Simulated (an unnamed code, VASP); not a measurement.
## Cross-check of Ga2O3 between VASP and the unnamed code

One calculation is typed for both programs; each brings its own data sets. How far apart do they land? The cell is taken from a series of runs on this material, whose earlier steps may have relaxed, scaled, displaced or heated it; both programs get it as it stands.

Calculated with the unnamed code; plane waves, with VASP 6.6.1 beside it; PBE.

## 1. Set-up

Symmetry: C2/m, No. 12, monoclinic system. The conventional cell has a = 12.454 Å, b = 3.097 Å, c = 5.912 Å, α = 90.00°, β = 103.83°, γ = 90.00°. Nearest to Ga lie 6 O at 1.97 to 2.11 Å. Ga has 4 O at 1.87 to 1.90 Å nearest. O has 3 Ga at 1.87 to 1.97 Å nearest. O has 4 Ga at 1.90 to 2.11 Å nearest. Nearest to O lie 3 Ga at 1.87 to 1.98 Å. Farther neighbours and most contacts between anions are not listed.

## 2. VASP: single point, PBE

With cell and atoms fixed, the geometry can't cause a difference; cores, projectors, grids and the points listed under the comparison can.

Lines of VASP's logs that name or quote its potential files are left out.

The input, INCAR:

```
SYSTEM = Ga2O3
PREC = Accurate
ENCUT = 520
EDIFF = 1E-06
NELM = 120
ISMEAR = 0
SIGMA = 0.01
LREAL = .FALSE.
ALGO = Normal
GGA = PE
NBANDS = 54
LORBIT = 11
LWAVE = .FALSE.
LCHARG = .FALSE.
ISIF = 2
LASPH = .TRUE.
GGA_COMPAT = .FALSE.
EFERMI = MIDGAP
KPAR = 2
```

The input, POSCAR:

```
Ga2O3
1.0
    6.2267755065     -1.5483330515      0.0000000000
    6.2267755065      1.5483330515      0.0000000000
   -1.4131720500      0.0000000000      5.7404290996
Ga O
4 6
Direct
    0.3413400000      0.3413400000      0.6859800000
    0.6586600000      0.6586600000      0.3140200000
    0.9095000000      0.9095000000      0.2054000000
    0.0905000000      0.0905000000      0.7946000000
    0.5041000000      0.5041000000      0.7434000000
    0.4959000000      0.4959000000      0.2566000000
    0.8267000000      0.8267000000      0.4368000000
    0.1733000000      0.1733000000      0.5632000000
    0.8355000000      0.8355000000      0.8902000000
    0.1645000000      0.1645000000      0.1098000000
```

The input, KPOINTS:

```
Automatic mesh
0
Gamma
8 8 4
0 0 0
```

The projector-augmented-wave data sets are Ga_d and O (PBE family, release 64).

The run is started by

```bash
> mpirun -np 2 vasp_std
```

Numbers of over 12 decimals in the logs are rounded to 6 here.

The program printed:

```text
[banner, memory and clock lines left out]
running    2 mpi-ranks, on    1 nodes
 distrk:  each k-point on    1 cores,    2 groups
 distr:  one band on    1 cores,    1 groups

 POSCAR found type information on POSCAR GaO
 POSCAR found :  2 types and      10 ions
 LDA part: xc-table for (Slater+PW92), standard interpolation
 POSCAR, INCAR and KPOINTS ok, starting setup
 FFT: planning ... GRIDC
 FFT: planning ... GRID_SOFT
 FFT: planning ... GRID
 WAVECAR not read
 entering main loop
       N       E                     dE             d eps       ncg     rms          rms(c)
DAV:   1     0.121033970154E+04    0.12103E+04   -0.40386E+04  9856   0.294E+03
DAV:   2     0.194370862852E+03   -0.10160E+04   -0.95947E+03  8784   0.811E+02
DAV:   3    -0.481292031620E+02   -0.24250E+03   -0.23508E+03  9782   0.258E+02
DAV:   4    -0.680785101835E+02   -0.19949E+02   -0.19735E+02 10506   0.798E+01
DAV:   5    -0.688066095903E+02   -0.72810E+00   -0.72618E+00 10942   0.154E+01    0.175E+01
DAV:   6    -0.595914951540E+02    0.92151E+01   -0.33515E+01 15470   0.605E+01    0.510E+00
DAV:   7    -0.597297292673E+02   -0.13823E+00   -0.30551E+00  9368   0.101E+01    0.348E+00
DAV:   8    -0.597041169559E+02    0.25612E-01   -0.55938E-01 11904   0.718E+00    0.126E+00
DAV:   9    -0.596727771608E+02    0.31340E-01   -0.14225E-01 12428   0.512E+00    0.267E-01
DAV:  10    -0.596741283014E+02   -0.13511E-02   -0.21820E-02 11184   0.115E+00    0.158E-01
DAV:  11    -0.596745961122E+02   -0.46781E-03   -0.26855E-03 10442   0.731E-01    0.940E-02
DAV:  12    -0.596746533833E+02   -0.57271E-04   -0.91640E-04 11366   0.476E-01    0.203E-02
DAV:  13    -0.596746683371E+02   -0.14954E-04   -0.17656E-04 12898   0.984E-02    0.726E-03
DAV:  14    -0.596746715011E+02   -0.31641E-05   -0.25927E-05  9518   0.621E-02    0.102E-02
DAV:  15    -0.596746703244E+02    0.11768E-05   -0.78192E-06 11314   0.319E-02    0.306E-03
DAV:  16    -0.596746705393E+02   -0.21489E-06   -0.34588E-06  7590   0.190E-02
   1 F= -.59674671E+02 E0= -.59674671E+02  d E =0.000000E+00
```

Parts of OUTCAR (step 2):

```text
ion  position               nearest neighbor table
   1  0.341  0.341  0.686-   5 1.97   9 1.98   9 1.98   8 2.04   7 2.11   7 2.11
   2  0.659  0.659  0.314-   6 1.97  10 1.98  10 1.98   7 2.04   8 2.11   8 2.11
   3  0.910  0.910  0.205-   6 1.87   6 1.87   9 1.87   7 1.90
   4  0.090  0.090  0.795-   5 1.87   5 1.87  10 1.87   8 1.90
   5  0.504  0.504  0.743-   4 1.87   4 1.87   1 1.97
   6  0.496  0.496  0.257-   3 1.87   3 1.87   2 1.97
   7  0.827  0.827  0.437-   3 1.90   2 2.04   1 2.11   1 2.11
   8  0.173  0.173  0.563-   4 1.90   1 2.04   2 2.11   2 2.11
   9  0.836  0.836  0.890-   3 1.87   1 1.98   1 1.98
  10  0.164  0.164  0.110-   4 1.87   2 1.98   2 1.98

  LATTYP: Found a base centered monoclinic cell.
 ALAT       =    12.4535510130
 B/A-ratio  =     0.2486572785
 C/A-ratio  =     0.4747093499
 COS(beta)  =    -0.2390419096

 Subroutine GETGRP returns: Found  4 space group operations
 (whereof  4 operations were pure point group operations)

The static configuration has the point symmetry C_2h.

 Found     78 irreducible k-points:

   k-points           NKPTS =     78   k-points in BZ     NKDIM =     78   number of bands    NBANDS=     54

   dimension x,y,z NGX =    48 NGY =   48 NGZ =   48
   dimension x,y,z NGXF=    96 NGYF=   96 NGZF=   96

   ENCUT  =  520.0 eV  38.22 Ry    6.18 a.u.  11.93 11.93 10.99*2*pi/ulx,y,z

   NELECT =      88.0000    total number of electrons

 k-points in reciprocal lattice and weights: Automatic mesh
   0.00000000  0.00000000  0.00000000       0.004
   0.12500000 -0.00000000  0.00000000       0.016
   0.25000000 -0.00000000  0.00000000       0.016
   0.37500000  0.00000000  0.00000000       0.016
   0.50000000 -0.00000000  0.00000000       0.008
   0.12500000  0.12500000  0.00000000       0.008
   0.25000000  0.12500000  0.00000000       0.016
   0.37500000  0.12500000  0.00000000       0.016
   0.50000000  0.12500000  0.00000000       0.016
[...]
-0.37500000  0.37500000  0.50000000       0.008
   0.50000000  0.50000000  0.50000000       0.004

 average (electrostatic) potential at core
       1 -64.9429       2 -64.9429       3 -65.0276       4 -65.0276       5 -70.4737
       6 -70.4737       7 -70.6368       8 -70.6368       9 -70.2140      10 -70.2140

 E-fermi :   4.3050

 k-point     1 :       0.0000    0.0000    0.0000
  band No.  band energies     occupation
    ...
     40       2.6525      2.00000
     41       2.6803      2.00000
     42       2.8957      2.00000
     43       3.0728      2.00000
     44       3.3238      2.00000
     45       5.2538      0.00000
     46       8.6009      0.00000
     47       9.5358      0.00000
     48       9.7536      0.00000
     49      10.8198      0.00000
    ...

 k-point     2 :       0.1250   -0.0000    0.0000
  band No.  band energies     occupation
    ...
     40       2.3181      2.00000
     41       2.4759      2.00000
     42       2.8336      2.00000
     43       2.9990      2.00000
     44       3.3216      2.00000
     45       6.1234      0.00000
     46       8.8659      0.00000
     47       9.7242      0.00000
     48      10.2433      0.00000
     49      11.2844      0.00000
    ...

 k-point     3 :       0.2500   -0.0000    0.0000
  band No.  band energies     occupation
    ...
     40       2.2115      2.00000
     41       2.3316      2.00000
     42       2.6705      2.00000
     43       2.8661      2.00000
     44       3.3044      2.00000
     45       7.5923      0.00000
     46       9.2094      0.00000
     47       9.7107      0.00000
     48      10.8373      0.00000
     49      11.5623      0.00000
    ...

  Total       -0.5895270     -0.9683158     -1.1469141      0.0000000      0.0000000     -0.0034740
  in kB       -8.5332080    -14.0160512    -16.6012011      0.0000000      0.0000000     -0.0502854
  external PRESSURE =     -13.0501534 kB  Pullay stress =       0.0000000 kB

  energy-cutoff  :      520.00
  volume of cell :      110.69
      direct lattice vectors                 reciprocal lattice vectors
     6.226775507 -1.548333052  0.000000000     0.080298382 -0.322927938  0.019767761
     6.226775507  1.548333052  0.000000000     0.080298382  0.322927938  0.019767761
    -1.413172050  0.000000000  5.740429100     0.000000000  0.000000000  0.174203005

 POSITION                                       TOTAL-FORCE (eV/Angst)
 -----------------------------------------------------------------------------------
      3.28149      0.00000      3.93782         0.022442      0.000000      0.047969
      7.75889      0.00000      1.80261        -0.022442      0.000000     -0.047969
     11.03624      0.00000      1.17908         0.048833      0.000000     -0.086809
      0.00414      0.00000      4.56134        -0.048833      0.000000      0.086809
      5.22728      0.00000      4.26743         0.077977      0.000000      0.042278
      5.81310      0.00000      1.47299        -0.077977      0.000000     -0.042278
      9.67808      0.00000      2.50742        -0.016932      0.000000     -0.029061
      1.36230      0.00000      3.23301         0.016932      0.000000      0.029061
      9.14694      0.00000      5.11013         0.067262      0.000000      0.091520
      1.89344      0.00000      0.63030        -0.067262      0.000000     -0.091520
 -----------------------------------------------------------------------------------
    total drift:                                0.000000      0.000000      0.000000

  FREE ENERGIE OF THE ION-ELECTRON SYSTEM (eV)
  ---------------------------------------------------
  free  energy   TOTEN  =       -59.6746705393 eV

  energy  without entropy=      -59.6746705393  energy(sigma->0) =      -59.67467054

 total charge
# of ion       s       p       d       tot
------------------------------------------
    1        0.651   0.670  10.210  11.532
    2        0.651   0.670  10.210  11.532
    3        0.722   0.806  10.234  11.762
    4        0.722   0.806  10.234  11.762
    5        1.550   3.515   0.000   5.065
    6        1.550   3.515   0.000   5.065
    7        1.559   3.474   0.000   5.033
    8        1.559   3.474   0.000   5.033
    9        1.554   3.483   0.000   5.037
   10        1.554   3.483   0.000   5.037
--------------------------------------------------
tot         12.072  23.898  40.889  76.858

[... 3 further parts left out ...]
```

The run ends at a pressure of -1.31 GPa, with forces up to 0.11 eV/Å.

## 3. The unnamed code: single point, PBE

The unnamed code runs on its default PAW (the set named soft_2) files.

The same cell, functional and mesh now go to the unnamed code, which takes its cutoff from its data sets.

The input, input.yaml:

```yaml
crystal:
  lattice:
    - [6.2267755065, -1.5483330515, 0.0]
    - [6.2267755065, 1.5483330515, 0.0]
    - [-1.41317205, 0.0, 5.7404290996]
  atoms:
    - { symbol: Ga, position: [0.34134, 0.34134, 0.68598] }
    - { symbol: Ga, position: [0.65866, 0.65866, 0.31402] }
    - { symbol: Ga, position: [0.9095, 0.9095, 0.2054] }
    - { symbol: Ga, position: [0.0905, 0.0905, 0.7946] }
    - { symbol: O, position: [0.5041, 0.5041, 0.7434] }
    - { symbol: O, position: [0.4959, 0.4959, 0.2566] }
    - { symbol: O, position: [0.8267, 0.8267, 0.4368] }
    - { symbol: O, position: [0.1733, 0.1733, 0.5632] }
    - { symbol: O, position: [0.8355, 0.8355, 0.8902] }
    - { symbol: O, position: [0.1645, 0.1645, 0.1098] }
kpoints:
  mp_grid: { grid: [8, 8, 4] }
scf:
  occupations: { method: fixed }
hamiltonian:
  xc: pbe
  pseudopotentials: { kind: paw }
output:
  optics:
    e_range: [0, 14]
    de: 0.05
    sigma: 0.1
    nscf_kmesh: { grid: [8, 8, 4] }
    bands: { spectra_wanted_up_to: 14 }
```

The run is started by

```bash
> dft run input.yaml --threads 4 --pin off --max-ram 8192MiB --backend cpu --events-out ev --progress --plain --runs-dir out
```

The program printed:

```text
basis.fft_grid_basis auto: the FFT boxes are laid along the combinations [[1, -1, 0], [0, 1, 0], [0, 0, 1]] of the cell's own vectors, 3.097, 6.416 and 5.912 Å long. The dense box has 24×45×40 points. Along the cell's own vectors, as sized, it would have 45×45×40, 1.88 times as many. Of the 4 symmetry operations that the crystal satisfies within crystal.symmetry.tolerance (time reversal apart; of a slab, those that k [...]
Engine: dft, aarch64-unknown-linux-gnu
Pseudopotentials: kind: paw
Pseudopotential: Ga, paw, valence charge 13, recommended cutoff 420 eV (normal), Ga.paw
Pseudopotential: O, paw, valence charge 6, recommended cutoff 420 eV (normal), O.paw
Functional definition: PBE
  parameter kappa = 0.804
  parameter beta = 0.066725
  exchange = pbe_x(kappa = kappa, mu = beta*pi^2/3)
  correlation = pbe_c(beta = beta)
Crystal: 10 atoms, lattice volume = 110.688 Å³
Basis set: ecut = 420 eV, 2161 PW (Γ), FFT grids on a1−a2, a2, a3
Bands: 54, of which v1, the nominal top of the filled ones, is band 44 counted from 1 (43 counted from 0)
Symmetry: 4 space group operations
Space group: C2/m (ITA 12), of the structure as read, at distance tolerance 4.8e-5 Å
k-points: 78 of 256
Non-local potential: Ga, projectors of the file, l = 0: 2, l = 1: 2, l = 2: 3, l = 3: 1
Non-local potential: O, projectors of the file, l = 0: 2, l = 1: 2, l = 2: 1
PAW form: soft (Blöchl's): semilocal exchange-correlation on the pseudo side does not see the compensation charge
PAW one-centre angular grid: Ga, 590 points (default); XC on 64 Gauss nodes
PAW one-centre angular grid: O, 110 points (default); XC on 64 Gauss nodes
Initial density: superposition of atomic densities (neutral atoms: chi_scale 0, normalization atom), corrected by the library's trained network
Initial wavefunctions: pseudopotential atomic-orbital guess
Functional: x = pbe(κ = 0.804, μ = 0.219515), c = pbe(β = 0.066725)
SCF iter   1: F=—  HF=-18540.108131 eV  |F-HF|=—  |Δ(HF+E_count)|=         —  Δρ=1.13e-3  dr2=4.93e-4  ethr=1.77e-3  ⟨swp⟩=4.9  Hψ=13094  notcnv=0  defer=612
preconditioner: auto → Resta (q_TF=auto, 2.626 Å⁻¹)  ε∞=4.6  [insulator: Δε(μ)=1.915 eV  Ē_g=17.348 eV  n_scr=34 (ndim 8)  ℏωp=33.1 eV  f_vac=0.020  ε∞_Penn≈4.6]
SCF iter   2: F=—  HF=-18540.109414 eV  |F-HF|=—  |Δ(HF+E_count)|=   1.28e-3  Δρ=6.04e-4  dr2=1.59e-4  ethr=5.60e-7  ⟨swp⟩=2.7  Hψ=8698  notcnv=0  defer=624
SCF iter   3: F=—  HF=-18540.109846 eV  |F-HF|=—  |Δ(HF+E_count)|=   4.33e-4  Δρ=2.01e-4  dr2=3.36e-5  ethr=1.81e-7  ⟨swp⟩=2.0  Hψ=7474  notcnv=0  defer=623
SCF iter   4: F=—  HF=-18540.109847 eV  |F-HF|=—  |Δ(HF+E_count)|=   4.83e-7  Δρ=6.13e-5  dr2=3.75e-6  ethr=3.82e-8  ⟨swp⟩=2.1  Hψ=7259  notcnv=0  defer=352
SCF iter   5: F=—  HF=-18540.109849 eV  |F-HF|=—  |Δ(HF+E_count)|=   2.66e-6  Δρ=2.52e-5  dr2=7.68e-7  ethr=4.26e-9  ⟨swp⟩=2.0  Hψ=5287  notcnv=0  defer=327
SCF iter   6: F=—  HF=-18540.109850 eV  |F-HF|=—  |Δ(HF+E_count)|=   5.17e-7  Δρ=1.64e-5  dr2=2.14e-7  ethr=8.73e-10  ⟨swp⟩=2.0  Hψ=7309  notcnv=0  defer=327
SCF iter   7: F=—  HF=-18540.109850 eV  |F-HF|=—  |Δ(HF+E_count)|=   8.21e-9  Δρ=3.49e-6  dr2=9.90e-9  ethr=2.43e-10  ⟨swp⟩=2.0  Hψ=7086  notcnv=0  defer=327
SCF iter   8: F=—  HF=-18540.109850 eV  |F-HF|=—  |Δ(HF+E_count)|=   1.20e-8  Δρ=1.39e-6  dr2=1.62e-9  ethr=1.13e-11  ⟨swp⟩=2.0  Hψ=7267  notcnv=0  defer=327
SCF iter   9: F=—  HF=-18540.109850 eV  |F-HF|=—  |Δ(HF+E_count)|=  6.44e-10  Δρ=3.77e-7  dr2=1.52e-10  ethr=1.84e-12  ⟨swp⟩=2.0  Hψ=7199  notcnv=0  defer=327
SCF iter  10: F=—  HF=-18540.109850 eV  |F-HF|=—  |Δ(HF+E_count)|=  8.73e-11  Δρ=1.08e-7  dr2=1.32e-11  ethr=1.00e-12  ⟨swp⟩=1.0  Hψ=3891  notcnv=0  defer=327
SCF iter  11: F=-18540.109850 eV  HF=-18540.109850 eV  |F-HF|=1.82e-11  |Δ(HF+E_count)|=  1.82e-11  Δρ=1.05e-7  dr2=9.95e-12  ethr=1.00e-12  ⟨swp⟩=9.6  Hψ=16259  notcnv=0
SCF 1 converged in 11 iterations: F = -18540.109850 eV  dr2 = 9.95e-12
  greatest PAW one-centre occupation: 0.998 electrons in one spin orbital (limit 2), on the Ga atom at site 1 (counted from 0), in its partial waves of l = 2
NSCF: frozen V_eff on 78 k-points
NSCF: frozen V_eff on 1 k-points
[...]
output.optics: what the bands over the 82 summed would add to eps1, eps2 and the energy-loss function is held between a lower and an upper bound (7 Lanczos steps). eps1, eps2 and their loss function (loss_summed_bands) are given on every row as the summed bands alone make them. Along an axis, on a row where the two bounds hold the loss function to about 1 % of the greater of itself and 0.5 % of |1/eps|, its cell (loss_completed) is given, with the completed eps1 and eps2 that it is formed of (a cell that is left empty reads nan in the table and null in the record). The two bounds hold it so along every axis on all 281 rows up to 14.000 eV. [rest of the remark cut]
SCF converged after 11 iterations
Free energy (F): -18540.109850 eV
Harris-Foulkes:  -18540.109850 eV  (|F-HF|=1.82e-11)
Internal energy: -18540.109850 eV  (E = F + TS)
E sigma→0 (E₀):  -18540.109850 eV
Fermi energy:    7.436656 eV
--- Per-component energies (eV) ---
  E_band       = -157.089456
  E_kinetic    = 1512.264388
  E_local      = -9297.866150  (includes V_loc(G=0)·N_el)
  E_nonlocal   = 2019.872300
  E_hartree    = 4159.450485
  E_xc         = -709.977561
  E_vxc        = -786.827483  (∫ρ·V_xc dr)
  E_paw        = -8941.913669  (= ΣΔE_a)
  E_vpaw       = -1923.447816  (= ΣTr[D̂ρ^β])
  E_aug_tail   = 0.014277  (compensation charges beyond the density's cutoff)
  E_ewald      = -7281.953920
  E_smearing   = -0.000000  (= −TS)
  E_closure    = -0.000000  (closes the sum)
  Σ components = -18540.109850   (vs F -18540.109850, Δ=0.00e0)
--- Band table (eV; the first three rows and the last of 78) ---
  k-point 0: bands = [... 40 lower, 6.7682, 6.9780, 7.1522, 7.4064, 9.3515, 12.7040, 13.6342, 13.8536, ... 6 higher]
  k-point 1: bands = [... 40 lower, 6.7833, 6.8401, 7.0079, 7.1746, 10.3125, 12.8492, 13.3979, 14.0022, ... 6 higher]
  k-point 2: bands = [... 40 lower, 6.7954, 6.8468, 6.9001, 7.1445, 11.7069, 11.8899, 13.6363, 14.1655, ... 6 higher]
  k-point 77: bands = [... 40 lower, 6.7965, 6.8020, 6.8636, 7.4333, 12.1008, 12.3239, 13.1805, 13.4352, ... 6 higher]
```

Elapsed: 1.8 min, on 4 threads of Arm Neoverse V2, shared host; peak memory 3.1 GiB.

## 4. Side by side

Known differences besides the potentials themselves: fixed occupations in the unnamed code, narrow Gaussian smearing in VASP; the cutoff is 420 eV in the unnamed code and 520 eV in VASP. Total energies have different zeros and are not compared.

The two programs side by side:

```
              quantity  unnamed  VASP  difference
gap on the k mesh (eV)   1.915  1.898      +0.017
```

A gap on the mesh is an upper bound, since the band edges may lie between its points.

## 5. Outcome

| Property | Result |
| --- | --- |
| difference in gap on the k mesh (single point, PBE) | 0.017 eV |

In words: The difference in gap on the k mesh is 0.017 eV (single point, PBE), within the 0.08 eV picked in this series as the mark of a large difference. How closely two codes agree says nothing of how well the functional describes the real material.

[Lines on the potential files, build, host, timing and source positions are cut from VASP's logs without a mark.]

[Logs are printed without paths, hosts, clocks, repeated set-up lines and the standing remarks that a program may print on its own settings, such as how far it seeks lower states.]

[Hosts, paths, dates, database ids (printed as entryN), source tags and the programs' standing remarks are cut or masked in the printed files.]

[VASP runs that did not converge can be left out without a line of their own.]
